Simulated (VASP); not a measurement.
KBr (rock salt): the cohesive energy from VASP (plane waves, PAW) at several levels of theory. Atoms are spin-polarised in a large box without symmetry, with the spin fixed by Hund's rule, and may not be in the lowest state of each functional. Under LDA and PBEsol the Br atom has its two spin-down p electrons smeared evenly over three orbitals, which lies above the lowest state and makes these cohesive energies somewhat too high. Spin-orbit coupling, which lowers the free Br atom and so the cohesive energy, is left out, so errors of a few per cent don't rank the functionals. No zero-point energy is added.

| level | cohesive energy (eV/atom) | error against measurement |
|---|---|---|
| LDA | 3.26 | +5.2 % |
| PBE | 2.88 | -7.1 % |
| PBEsol | 3.02 | -2.6 % |

Measured: 3.10 eV/atom at 0 K (as given by Klaus Doll et al., Physical review. B, Condensed matter (1998), arXiv:cond-mat/9801031; zero-point energy (Debye) added).

The cell of the LDA run:

KBr has the cubic space group Fm-3m (No. 225), the rock salt structure, Pearson symbol cF8. Conventional cell: a = 6.3832 Å, b = 6.3832 Å, c = 6.3832 Å, α = 90.00°, β = 90.00°, γ = 90.00°. K on 4a has 6 Br at 3.192 Å (octahedral). Br on 4b is coordinated by 6 K at 3.192 Å (octahedral). (Neighbours: up to the widest gap in distance over summed covalent radii, below 1.35, at either atom; cation-cation and far metal-metal contacts left out.)
(The calculation used a cell of 2 atoms; values per cell refer to that cell.)

Only levels that ran to the end are used. Left out are those held back, those with too coarse a band path, GW runs whose mesh misses a band edge, hybrids' fits of cells that aren't cubic and levels without matching references; a question may draw on a part of the rest.
